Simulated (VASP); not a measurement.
# SnF4 (I4/mmm) in VASP: notebook

The runs below take SnF4 through single point, with PBEsol.

Program: VASP 6.6.1. These are calculated values, not measurements. Logs are shortened: lines on timing, memory, paths and dates and some standing lists are left out, and cuts for length are marked.

### 1 The cell of the first run

The structure is tetragonal, space group I4/mmm (No. 139). The conventional cell has a = 3.726 Å, b = 3.726 Å, c = 7.296 Å, α = 90.00°, β = 90.00°, γ = 90.00°. Within 2.3 Å of Sn (site symmetry 4/mmm) lie 6 F at 1.73 to 1.86 Å. F (site symmetry 4mm) has 1 Sn at 1.73 Å within 2.3 Å. Within 2.5 Å of F (site symmetry mmm) lie 2 Sn at 1.86 Å.

### 2 Single point, PBEsol (strain -0.080 along x and y, -0.080 along z)

Contents of INCAR:

```
  PREC = Accurate
  ENCUT = 520
  EDIFF = 1E-6
  ISMEAR = 0
  SIGMA = 0.05
  LREAL = False
  LASPH = True
  NELM = 80
  ALGO = Normal
  ISIF = 2
  LWAVE = False
  LCHARG = False
  GGA = PS
  NBANDS = 29
```

Contents of KPOINTS:

```
regular mesh
0
Gamma
  8 8 8
```

Contents of POSCAR:

```
SnF4
1.0
   -1.8630000000      1.8630000000      3.6478000000
    1.8630000000     -1.8630000000      3.6478000000
    1.8630000000      1.8630000000     -3.6478000000
Sn F
1 4
Direct
    0.0000000000      0.0000000000      0.0000000000
    0.2370000000      0.2370000000      0.0000000000
    0.7630000000      0.7630000000      0.0000000000
    0.5000000000      0.0000000000      0.5000000000
    0.0000000000      0.5000000000      0.5000000000
```

Potentials or basis: VASP PAW PBE potentials, release 64 (Sn_d, F).

Command:

```sh
$ cat potpaw_PBE.64/Sn_d/POTCAR potpaw_PBE.64/F/POTCAR > POTCAR
$ mpirun -np 1 vasp_std > vasp.out
```

OUTCAR:

```text
PREC = Accurate
   ENCUT = 520
   EDIFF = 1E-6
   ISMEAR = 0
   LREAL = False
   LASPH = True
   NELM = 80
   ISIF = 2
   GGA = PS

 ion  position               nearest neighbor table
   1  0.000  0.000  0.000-   2 1.73   3 1.73   4 1.86   5 1.86   5 1.86   4 1.86
   2  0.237  0.237  0.000-   1 1.73
   3  0.763  0.763  0.000-   1 1.73
   4  0.500  0.000  0.500-   1 1.86   1 1.86
   5  0.000  0.500  0.500-   1 1.86   1 1.86

  LATTYP: Found a body centered tetragonal cell.
 ALAT       =     3.7260000000
 C/A-ratio  =     1.9580246914

  Lattice vectors:

 A1 = (  -1.8630000000,   1.8630000000,   3.6478000000)
 A2 = (   1.8630000000,  -1.8630000000,   3.6478000000)
 A3 = (   1.8630000000,   1.8630000000,  -3.6478000000)

Analysis of symmetry for initial positions (statically):
=====================================================================
 Subroutine PRICEL returns:
 Original cell was already a primitive cell.

 Routine SETGRP: Setting up the symmetry group for a
 body centered tetragonal supercell.

 Subroutine GETGRP returns: Found 16 space group operations
 (whereof 16 operations were pure point group operations)
 out of a pool of 16 trial point group operations.

The static configuration has the point symmetry D_4h.

Analysis of symmetry for dynamics (positions and initial velocities):
=====================================================================
 Subroutine PRICEL returns:
 Original cell was already a primitive cell.

 Routine SETGRP: Setting up the symmetry group for a
 body centered tetragonal supercell.

 Subroutine GETGRP returns: Found 16 space group operations
 (whereof 16 operations were pure point group operations)
 out of a pool of 16 trial point group operations.

The dynamic configuration has the point symmetry D_4h.

 Subroutine INISYM returns: Found 16 space group operations
 (whereof 16 operations are pure point group operations),
 and found     1 'primitive' translations

----------------------------------------------------------------------------------------

                                     Primitive cell

  volume of cell :      50.6427

  direct lattice vectors                    reciprocal lattice vectors
    -1.863000000  1.863000000  3.647800000     0.000000000  0.268384326  0.137068918
     1.863000000 -1.863000000  3.647800000     0.268384326  0.000000000  0.137068918
     1.863000000  1.863000000 -3.647800000     0.268384326  0.268384326  0.000000000

  length of vectors
     4.499775866  4.499775866  4.499775866     0.301360308  0.301360308  0.379552754

  position of ions in fractional coordinates (direct lattice)
     0.000000000  0.000000000  0.000000000
     0.237000000  0.237000000  0.000000000
     0.763000000  0.763000000  0.000000000
     0.500000000  0.000000000  0.500000000
     0.000000000  0.500000000  0.500000000

  ion indices of the primitive-cell ions
   primitive index   ion index
                 1           1
                 2           2
                 3           3
                 4           4
                 5           5

----------------------------------------------------------------------------------------

 KPOINTS: regular mesh

Automatic generation of k-mesh.
 Grid dimensions read from file:
 generate k-points for:    8    8    8

 Generating k-lattice:

  Cartesian coordinates                     Fractional coordinates (reciprocal lattice)
     0.000000000  0.033548041  0.017133615     0.125000000  0.000000000  0.000000000
     0.033548041  0.000000000  0.017133615     0.000000000  0.125000000  0.000000000
     0.033548041  0.033548041  0.000000000     0.000000000  0.000000000  0.125000000

  Length of vectors
     0.037670038  0.037670038  0.047444094

  Shift w.r.t. Gamma in fractional coordinates (k-lattice)
     0.000000000  0.000000000  0.000000000

 Subroutine IBZKPT returns following result:
 ===========================================

 Found     59 irreducible k-points:

 Following reciprocal coordinates:
            Coordinates               Weight
  0.000000  0.000000  0.000000      1.000000
  0.125000 -0.000000  0.000000      8.000000
  0.250000 -0.000000  0.000000      8.000000
  0.375000  0.000000  0.000000      8.000000
  0.500000 -0.000000  0.000000      4.000000
  0.125000  0.125000  0.000000      8.000000
[... 16 lines left out ...]
  0.250000  0.125000  0.125000     16.000000
  0.375000  0.125000  0.125000      8.000000
 [... further k-points ...]
   k-points           NKPTS =     59   k-points in BZ     NKDIM =     59   number of bands    NBANDS=     29
   number of dos      NEDOS =    301   number of ions     NIONS =      5
   total plane-waves  NPLWV =  46656
   dimension x,y,z NGX =    36 NGY =   36 NGZ =   36
   dimension x,y,z NGXF=    72 NGYF=   72 NGZF=   72
   ions per type =               1   4
   NGX,Y,Z   is equivalent  to a cutoff of  13.30, 13.30, 13.30 a.u.
   NGXF,Y,Z  is equivalent  to a cutoff of  26.60, 26.60, 26.60 a.u.
 SYSTEM =  unknown system
   PREC   = accura    normal or accurate (medium, high low for compatibility)
   ISTART =      0    job   : 0-new  1-cont  2-samecut
   ICHARG =      2    charge: 1-file 2-atom 10-const
   ISPIN  =      1    spin polarized calculation?
   LNONCOLLINEAR =      F non collinear calculations
   LSORBIT =      F    spin-orbit coupling
   LASPH  =      T    aspherical Exc in radial PAW
   ENCUT  =  520.0 eV  38.22 Ry    6.18 a.u.   8.37  8.37  8.37*2*pi/ulx,y,z
   NELM   =     80;   NELMIN=  2; NELMDL= -5     # of ELM steps
   EDIFF  = 0.1E-05   stopping-criterion for ELM
   LREAL  =      F    real-space projection
[... 7 lines left out ...]
   TEBEG  =    0.0;   TEEND  =   0.0 temperature during run
   PSTRESS=    0.0 pullay stress
   NELECT =      42.0000    total number of electrons
   NUPDOWN=      -1.0000    fix difference up-down
   EMIN   =  10.00;   EMAX   =-10.00  energy-range for DOS
   EFERMI =   0.00;   METHOD = LEGACY
   ISMEAR =     0;   SIGMA  =   0.05  broadening in eV -4-tet -1-fermi 0-gaus
   EFERMI_NEDOS =   21; number of points for ismear=-14 and -15
   IALGO  =     38    algorithm
   IMIX   =      4    mixing-type and parameters
     AMIX     =   0.40;   BMIX     =  1.00
     AMIX_MAG =   1.60;   BMIX_MAG =  1.00
  volume/ion in A,a.u.               =      10.13        68.35
  Fermi-wavevector in a.u.,A,eV,Ry     =   1.538104  2.906595 32.188170  2.365764
  Thomas-Fermi vector in A             =   2.644519
   LORBIT       =      0    0 simple, 1 ext, 2 COOP (PROOUT), +10 PAW based schemes
   GGA     = PS    functional components
   LHFCALC =     F    Hartree Fock is set to
   AEXX    =    0.0000 exact exchange contribution
   IVDW    =     0    specifies the selected vdW correction
   LEPSILON=     F    determine dielectric tensor
   LRPA    =     F    only Hartree local field effects (RPA)
 non-spin polarized calculation
 Gauss-broadening in eV      SIGMA  =   0.05
  energy-cutoff  :      520.00
  volume of cell :       50.64
 maximum number of plane-waves:      1378
 NGX is ok and might be reduce to    36
   NGX = 17   NGY = 17   NGZ = 17

 number of electron      41.9999997 magnetization

 Free energy of the ion-electron system (eV)
  ---------------------------------------------------
  ext. energy  EPLUGINS =         0.00000000
  ---------------------------------------------------
  free energy    TOTEN  =       -21.08556598 eV

  energy without entropy =      -21.08556598  energy(sigma->0) =      -21.08556598

 E-fermi :   2.7372     XC(G=0): -11.3409

 val. band max:        2.4777415182   @ k =   0.5000   0.5000   0.0000
 cond. band min:       8.4099228455   @ k =   0.0000   0.0000   0.0000
 fundamental gap:      5.9321813273
 Fermi energy:         2.7372007745

 k-point     1 :       0.0000    0.0000    0.0000
  band No.  band energies     occupation
      1     -21.2175      2.00000
      2     -21.1347      2.00000
      3     -20.2859      2.00000
      4     -17.8915      2.00000
      5     -15.6582      2.00000
      6     -15.5716      2.00000
[... 21 lines left out ...]
     28      19.5910      0.00000
     29      20.0896      0.00000

 k-point     2 :       0.1250   -0.0000    0.0000
  band No.  band energies     occupation
      1     -21.1798      2.00000
      2     -21.0431      2.00000
      3     -20.2606      2.00000
      4     -17.9320      2.00000
      5     -15.6681      2.00000
      6     -15.5807      2.00000
[... 21 lines left out ...]
     28      19.5717      0.00000
     29      20.1970      0.00000

 k-point     3 :       0.2500   -0.0000    0.0000
  band No.  band energies     occupation
      1     -21.1613      2.00000
      2     -20.7143      2.00000
      3     -20.1931      2.00000
      4     -18.0354      2.00000
      5     -15.6921      2.00000
      6     -15.6032      2.00000
[... 21 lines left out ...]
     28      19.8882      0.00000
     29      20.4511      0.00000

 k-point     4 :       0.3750    0.0000    0.0000
  band No.  band energies     occupation
      1     -21.1528      2.00000
      2     -20.2995      2.00000
      3     -20.1141      2.00000
      4     -18.1472      2.00000
      5     -15.7158      2.00000
      6     -15.6291      2.00000
[... 21 lines left out ...]
     28      20.4651      0.00000
     29      20.7460      0.00000

 k-point     5 :       0.5000   -0.0000    0.0000
  band No.  band energies     occupation
      1     -21.1503      2.00000
      2     -20.0905      2.00000
      3     -20.0775      2.00000
      4     -18.1960      2.00000
      5     -15.7541      2.00000
      6     -15.7256      2.00000
[... 21 lines left out ...]
     28      20.9038      0.00000
     29      21.0659      0.00000
[... 510 lines left out ...]
     28      19.9370      0.00000
     29      20.2607      0.00000

 k-point    22 :       0.1250    0.1250    0.1250
  band No.  band energies     occupation
      1     -20.7020      2.00000
      2     -20.7007      2.00000
      3     -20.1587      2.00000
      4     -18.0824      2.00000
      5     -15.7275      2.00000
      6     -15.6070      2.00000
[... 21 lines left out ...]
     28      19.6200      0.00000
     29      20.6946      0.00000

 k-point    23 :       0.2500    0.1250    0.1250
  band No.  band energies     occupation
      1     -20.6952      2.00000
      2     -20.2854      2.00000
      3     -20.0976      2.00000
      4     -18.1612      2.00000
      5     -15.7516      2.00000
      6     -15.7073      2.00000
[... 21 lines left out ...]
     28      19.8613      0.00000
     29      20.6792      0.00000

 k-point    24 :       0.3750    0.1250    0.1250
  band No.  band energies     occupation
      1     -20.6939      2.00000
      2     -20.0726      2.00000
      3     -20.0714      2.00000
      4     -18.1966      2.00000
      5     -16.0174      2.00000
      6     -15.7614      2.00000
[... 21 lines left out ...]
     28      20.2166      0.00000
     29      20.4568      0.00000

 [... further k-points ...]
[... 5 lines left out ...]
  --------------------------------------------------------------------------------------
  -------------------------------------------------------------------------------------
  Total       18.6437173     18.6437173     26.8914681      0.0000000     -0.0000000      0.0000000
  in kB      589.8293381    589.8293381    850.7625715      0.0000000     -0.0000000      0.0000000
  external PRESSURE =     676.8070826 kB  Pullay stress =       0.0000000 kB

 VOLUME and BASIS-vectors are now :
 -----------------------------------------------------------------------------
  energy-cutoff  :      520.00
  volume of cell :       50.64
      direct lattice vectors                 reciprocal lattice vectors
    -1.863000000  1.863000000  3.647800000     0.000000000  0.268384326  0.137068918
     1.863000000 -1.863000000  3.647800000     0.268384326  0.000000000  0.137068918
     1.863000000  1.863000000 -3.647800000     0.268384326  0.268384326  0.000000000

 POSITION                                       TOTAL-FORCE (eV/Angst)
 -----------------------------------------------------------------------------------
      0.00000      0.00000      0.00000         0.000000      0.000000     -0.000000
      0.00000      0.00000      1.72906        -0.000000     -0.000000      7.148922
      0.00000      0.00000      5.56654        -0.000000     -0.000000     -7.148922
      0.00000      1.86300      0.00000         0.000000      0.000000      0.000000
      1.86300      0.00000      0.00000         0.000000      0.000000      0.000000
 -----------------------------------------------------------------------------------
    total drift:                                0.000000      0.000000     -0.000000

  FREE ENERGIE OF THE ION-ELECTRON SYSTEM (eV)
  ---------------------------------------------------
  free  energy   TOTEN  =       -21.0855659821 eV

  energy  without entropy=      -21.0855659821  energy(sigma->0) =      -21.08556598
```

Run time: 1.9 min. Hardware: 1 thread of Intel Xeon 6975P-C, shared host; peak memory 0.24 GiB.

Results:

```yaml
Free_energy: -21.0856 eV
Pressure: 67.7 GPa
Largest_force: 7.149 eV/Å
Band_gap_on_the_k_mesh: 5.93 eV, indirect (least direct gap 6.38 eV)
```

Forces in eV/Å, atoms in the order of the input:
```
Sn   0.000  0.000  0.000
F    0.000  0.000  7.149
F    0.000  0.000 -7.149
F    0.000  0.000  0.000
F    0.000  0.000  0.000
```

Stress tensor (GPa, compression positive):
```
58.98  0.00  0.00
 0.00 58.98  0.00
 0.00  0.00 85.08
```

Levels at points of the mesh, in eV from the valence-band top:
```csv
k point,band 19,band 20,band 21,band 22,band 23,band 24
"(0.00, 0.00, 0.00)",-1.46,-0.45,-0.45,5.93,13.39,15.33
"(0.50, 0.00, 0.00)",-0.93,-0.79,-0.76,9.51,11.69,14.10
"(0.50, 0.50, 0.00)",-0.48,-0.41,0.00,10.81,11.58,11.88
"(0.50, 0.50, 0.50)",-1.64,-0.23,-0.23,8.01,12.14,13.41
```

Caveat: the cell differs from its parent crystal (strain -0.080 along x and y, -0.080 along z); the PAW data sets were made with another functional, which shifts forces and pressure a little; spin-orbit coupling is left out, which moves the levels of the heavy elements.

(Part 1 of 2 ends here.)
